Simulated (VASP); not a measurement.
# YHg2 (P6/mmm) in VASP: notebook

The runs below take YHg2 through electric field gradients, with PBEsol.

Everything below comes from runs of VASP 6.6.1. Logs are shortened: lines on timing, memory, paths and dates and some standing lists are left out, and cuts for length are marked.

## Step 1: The cell of the first run

The structure is hexagonal, space group P6/mmm (No. 191). The conventional cell has a = 4.676 Å, b = 4.676 Å, c = 3.536 Å, α = 90.00°, β = 90.00°, γ = 120.00°. Y (site symmetry 6/mmm) has 12 Hg at 3.23 Å and 2 Y at 3.54 Å within 4.2 Å. Hg (site symmetry -6m2) has 5 Hg at 2.70 to 3.54 Å and 6 Y at 3.23 Å within 3.6 Å.

## Step 2: Electric field gradients, PBEsol (equal xx and yy strain of -2 %)

File INCAR:

```
ALGO = Normal
EDIFF = 1E-8
ENCUT = 520
GGA = PS
ISIF = 2
ISMEAR = -1
LASPH = True
LCHARG = False
LEFG = True
LREAL = False
LWAVE = False
NBANDS = 24
NELM = 80
PREC = Accurate
SIGMA = 0.03
```

File KPOINTS:

```
k-points
0
Gamma
  10 10 12
```

File POSCAR:

```
YHg2
1.0
    4.6755811876      0.0000000000      0.0000000000
   -2.3377905938      4.0491720859      0.0000000000
    0.0000000000      0.0000000000      3.5360000000
Y Hg
1 2
Direct
    0.0000000000      0.0000000000      0.0000000000
    0.3333333333      0.6666666667      0.5000000000
    0.6666666667      0.3333333333      0.5000000000
```

Potentials or basis: VASP PAW PBE potentials, release 64 (Y_sv, Hg).

Command:

```console
$ cat potpaw_PBE.64/Y_sv/POTCAR potpaw_PBE.64/Hg/POTCAR > POTCAR
$ mpirun -np 1 vasp_std > vasp.out
```

OUTCAR:

```text
EDIFF = 1E-8
   ENCUT = 520
   GGA = PS
   ISIF = 2
   ISMEAR = -1
   LASPH = True
   LREAL = False
   NELM = 80
   PREC = Accurate

 ion  position               nearest neighbor table
   1  0.000  0.000  0.000-   2 3.23   3 3.23   2 3.23   3 3.23   2 3.23   2 3.23   3 3.23   3 3.23
                             3 3.23   3 3.23   2 3.23   2 3.23
   2  0.333  0.667  0.500-   3 2.70   3 2.70   3 2.70   1 3.23   1 3.23   1 3.23   1 3.23   1 3.23
                             1 3.23
   3  0.667  0.333  0.500-   2 2.70   2 2.70   2 2.70   1 3.23   1 3.23   1 3.23   1 3.23   1 3.23
                             1 3.23

  LATTYP: Found a hexagonal cell.
 ALAT       =     4.6755811876
 C/A-ratio  =     0.7562696183

  Lattice vectors:

 A1 = (   4.6755811876,   0.0000000000,   0.0000000000)
 A2 = (  -2.3377905938,   4.0491720859,   0.0000000000)
 A3 = (   0.0000000000,   0.0000000000,   3.5360000000)

Analysis of symmetry for initial positions (statically):
=====================================================================
 Subroutine PRICEL returns:
 Original cell was already a primitive cell.

 Routine SETGRP: Setting up the symmetry group for a
 hexagonal supercell.

 Subroutine GETGRP returns: Found 24 space group operations
 (whereof 24 operations were pure point group operations)
 out of a pool of 24 trial point group operations.

The static configuration has the point symmetry D_6h.

Analysis of symmetry for dynamics (positions and initial velocities):
=====================================================================
 Subroutine PRICEL returns:
 Original cell was already a primitive cell.

 Routine SETGRP: Setting up the symmetry group for a
 hexagonal supercell.

 Subroutine GETGRP returns: Found 24 space group operations
 (whereof 24 operations were pure point group operations)
 out of a pool of 24 trial point group operations.

The dynamic configuration has the point symmetry D_6h.

 Subroutine INISYM returns: Found 24 space group operations
 (whereof 24 operations are pure point group operations),
 and found     1 'primitive' translations

----------------------------------------------------------------------------------------

                                     Primitive cell

  volume of cell :      66.9444

  direct lattice vectors                    reciprocal lattice vectors
     4.675581188  0.000000000  0.000000000     0.213877154  0.123482033  0.000000000
    -2.337790594  4.049172086  0.000000000     0.000000000  0.246964065  0.000000000
     0.000000000  0.000000000  3.536000000     0.000000000  0.000000000  0.282805430

  length of vectors
     4.675581188  4.675581188  3.536000000     0.246964065  0.246964065  0.282805430

  position of ions in fractional coordinates (direct lattice)
     0.000000000  0.000000000  0.000000000
     0.333333333  0.666666667  0.500000000
     0.666666667  0.333333333  0.500000000

  ion indices of the primitive-cell ions
   primitive index   ion index
                 1           1
                 2           2
                 3           3

----------------------------------------------------------------------------------------

 KPOINTS: k-points

Automatic generation of k-mesh.
 Grid dimensions read from file:
 generate k-points for:   10   10   12

 Generating k-lattice:

  Cartesian coordinates                     Fractional coordinates (reciprocal lattice)
     0.021387715  0.012348203  0.000000000     0.100000000  0.000000000  0.000000000
     0.000000000  0.024696407  0.000000000     0.000000000  0.100000000  0.000000000
     0.000000000  0.000000000  0.023567119     0.000000000  0.000000000  0.083333333

  Length of vectors
     0.024696407  0.024696407  0.023567119

  Shift w.r.t. Gamma in fractional coordinates (k-lattice)
     0.000000000  0.000000000  0.000000000

 Subroutine IBZKPT returns following result:
 ===========================================

 Found     98 irreducible k-points:

 Following reciprocal coordinates:
            Coordinates               Weight
  0.000000  0.000000  0.000000      1.000000
  0.100000 -0.000000  0.000000      6.000000
  0.200000 -0.000000  0.000000      6.000000
  0.300000  0.000000  0.000000      6.000000
  0.400000 -0.000000  0.000000      6.000000
  0.500000 -0.000000  0.000000      3.000000
[... 16 lines left out ...]
  0.300000  0.100000  0.083333     24.000000
  0.400000  0.100000  0.083333     24.000000
 [... further k-points ...]
   k-points           NKPTS =     98   k-points in BZ     NKDIM =     98   number of bands    NBANDS=     24
   number of dos      NEDOS =    301   number of ions     NIONS =      3
   total plane-waves  NPLWV =  36288
   dimension x,y,z NGX =    36 NGY =   36 NGZ =   28
   dimension x,y,z NGXF=    72 NGYF=   72 NGZF=   56
   ions per type =               1   2
   NGX,Y,Z   is equivalent  to a cutoff of  12.80, 12.80, 13.16 a.u.
   NGXF,Y,Z  is equivalent  to a cutoff of  25.60, 25.60, 26.33 a.u.
 SYSTEM =  unknown system
   PREC   = accura    normal or accurate (medium, high low for compatibility)
   ISTART =      0    job   : 0-new  1-cont  2-samecut
   ICHARG =      2    charge: 1-file 2-atom 10-const
   ISPIN  =      1    spin polarized calculation?
   LNONCOLLINEAR =      F non collinear calculations
   LSORBIT =      F    spin-orbit coupling
   LASPH  =      T    aspherical Exc in radial PAW
   ENCUT  =  520.0 eV  38.22 Ry    6.18 a.u.   8.69  8.69  6.57*2*pi/ulx,y,z
   NELM   =     80;   NELMIN=  2; NELMDL= -5     # of ELM steps
   EDIFF  = 0.1E-07   stopping-criterion for ELM
   LREAL  =      F    real-space projection
   EDIFFG = 0.1E-06   stopping-criterion for IOM
   NSW    =      0    number of steps for IOM
   IBRION =     -1    ionic relax: 0-MD 1-quasi-New 2-CG
   NFREE  =      0    steps in history (QN), initial steepest desc. (CG)
   ISIF   =      2    stress and relaxation
   ISYM   =      2    0-nonsym 1-usesym 2-fastsym
   POTIM  = 0.5000    time-step for ionic-motion
   TEBEG  =    0.0;   TEEND  =   0.0 temperature during run
   PSTRESS=    0.0 pullay stress
   NELECT =      35.0000    total number of electrons
   NUPDOWN=      -1.0000    fix difference up-down
   EMIN   =  10.00;   EMAX   =-10.00  energy-range for DOS
   EFERMI =   0.00;   METHOD = LEGACY
   ISMEAR =    -1;   SIGMA  =   0.03  broadening in eV -4-tet -1-fermi 0-gaus
   EFERMI_NEDOS =   21; number of points for ismear=-14 and -15
   IALGO  =     38    algorithm
   IMIX   =      4    mixing-type and parameters
     AMIX     =   0.40;   BMIX     =  1.00
     AMIX_MAG =   1.60;   BMIX_MAG =  1.00
  volume/ion in A,a.u.               =      22.31       150.59
  Fermi-wavevector in a.u.,A,eV,Ry     =   1.318842  2.492250 23.665220  1.739345
  Thomas-Fermi vector in A             =   2.448783
   LORBIT       =      0    0 simple, 1 ext, 2 COOP (PROOUT), +10 PAW based schemes
   GGA     = PS    functional components
   LHFCALC =     F    Hartree Fock is set to
   AEXX    =    0.0000 exact exchange contribution
   IVDW    =     0    specifies the selected vdW correction
   LEPSILON=     F    determine dielectric tensor
   LRPA    =     F    only Hartree local field effects (RPA)
 non-spin polarized calculation
  energy-cutoff  :      520.00
  volume of cell :       66.94
 maximum number of plane-waves:      1825
 NGX is ok and might be reduce to    36
   NGX = 17   NGY = 17   NGZ = 13

 number of electron      35.0000000 magnetization

 Free energy of the ion-electron system (eV)
  ---------------------------------------------------
  ext. energy  EPLUGINS =         0.00000000
  ---------------------------------------------------
  free energy    TOTEN  =        -9.46467982 eV

  energy without entropy =       -9.45851293  energy(sigma->0) =       -9.46159638

 E-fermi :   4.2804     XC(G=0): -11.2946

 val. band max:        4.2755506930   @ k =   0.4000  -0.0000   0.4167
 cond. band min:       4.2834751212   @ k =   0.2000   0.2000   0.5000
 fundamental gap:      0.0079244283
 Fermi energy:         4.2803746791

 k-point     1 :       0.0000    0.0000    0.0000
  band No.  band energies     occupation
      1     -38.7774      2.00000
      2     -18.7941      2.00000
      3     -18.7941      2.00000
      4     -18.6421      2.00000
      5      -5.3615      2.00000
      6      -4.0183      2.00000
[... 637 lines left out ...]
     23       9.7942      0.00000
     24      12.1800      0.00000

 [... further k-points ...]

------------------------ aborting loop because EDIFF is reached ----------------------------------------

  FORCE on cell =-STRESS in cart. coord.  units (eV):
  Direction    XX          YY          ZZ          XY          YZ          ZX
  --------------------------------------------------------------------------------------
  -------------------------------------------------------------------------------------
  Total        3.2654522      3.2654522      0.1492051      0.0000000      0.0000000      0.0000000
  in kB       78.1519501     78.1519501      3.5709197      0.0000000      0.0000000      0.0000000
  external PRESSURE =      53.2916066 kB  Pullay stress =       0.0000000 kB

 VOLUME and BASIS-vectors are now :
 -----------------------------------------------------------------------------
  energy-cutoff  :      520.00
  volume of cell :       66.94
      direct lattice vectors                 reciprocal lattice vectors
     4.675581188  0.000000000  0.000000000     0.213877154  0.123482033  0.000000000
    -2.337790594  4.049172086  0.000000000     0.000000000  0.246964065  0.000000000
     0.000000000  0.000000000  3.536000000     0.000000000  0.000000000  0.282805430

 POSITION                                       TOTAL-FORCE (eV/Angst)
 -----------------------------------------------------------------------------------
      0.00000      0.00000      0.00000         0.000000      0.000000     -0.000000
     -0.00000      2.69945      1.76800         0.000000      0.000000      0.000000
      2.33779      1.34972      1.76800        -0.000000      0.000000     -0.000000
 -----------------------------------------------------------------------------------
    total drift:                                0.000000      0.000000     -0.000000

  FREE ENERGIE OF THE ION-ELECTRON SYSTEM (eV)
  ---------------------------------------------------
  free  energy   TOTEN  =        -9.4646798194 eV

  energy  without entropy=       -9.4585129349  energy(sigma->0) =       -9.46159638

 Electric field gradients (V/A^2)
---------------------------------------------------------------------
 ion       V_xx      V_yy      V_zz      V_xy      V_xz      V_yz
---------------------------------------------------------------------
   1       5.915     5.915   -11.830     0.000    -0.000    -0.000
   2    -199.627  -199.627   399.254    -0.000     0.000    -0.000
   3    -199.627  -199.627   399.254    -0.000     0.000    -0.000
---------------------------------------------------------------------

 Electric field gradients after diagonalization (V/A^2)
 (convention: |V_zz| > |V_xx| > |V_yy|)
----------------------------------------------------------------------
 ion       V_xx      V_yy      V_zz     asymmetry (V_yy - V_xx)/ V_zz
----------------------------------------------------------------------
   1       5.915     5.915   -11.830       0.000
   2    -199.628  -199.627   399.254       0.000
   3    -199.628  -199.627   399.254       0.000
----------------------------------------------------------------------

           NMR quadrupolar parameters

 Cq : quadrupolar parameter    Cq=e*Q*V_zz/h
 eta: asymmetry parameters     (V_yy - V_xx)/ V_zz
 Q  : nuclear electric quadrupole moment in mb (millibarn)
----------------------------------------------------------------------
 ion       Cq(MHz)       eta       Q (mb)
----------------------------------------------------------------------
   1      -0.029       0.000       1.000
   2       0.965       0.000       1.000
   3       0.965       0.000       1.000
----------------------------------------------------------------------
```

Wall time 3 min (1 thread of Intel Xeon 8259CL, shared host); peak memory 0.31 GiB.

What came out:

| Property | Result |
| --- | --- |
| Free energy | -9.4647 eV |
| Pressure | 5.3 GPa |

Stress tensor (GPa, compression positive):
```
7.82 0.00 0.00
0.00 7.82 0.00
0.00 0.00 0.36
```

Electric field gradients, principal values (V/Å²):
```
atom     least    middle  greatest (by size)
 1 Y     5.915     5.915             -11.830
2 Hg  -199.627  -199.628             399.254
3 Hg  -199.627  -199.628             399.254
```

Caveat: the cell differs from its parent crystal (equal xx and yy strain of -2 %); without QUAD_EFG the Cq values of the log hold for a quadrupole moment of 1 mb, not for the nuclei; the PAW data sets were made with another functional, which shifts forces and pressure a little; spin-orbit coupling is left out, which moves the levels of the heavy elements.

(Continued in part 2 of 3.)
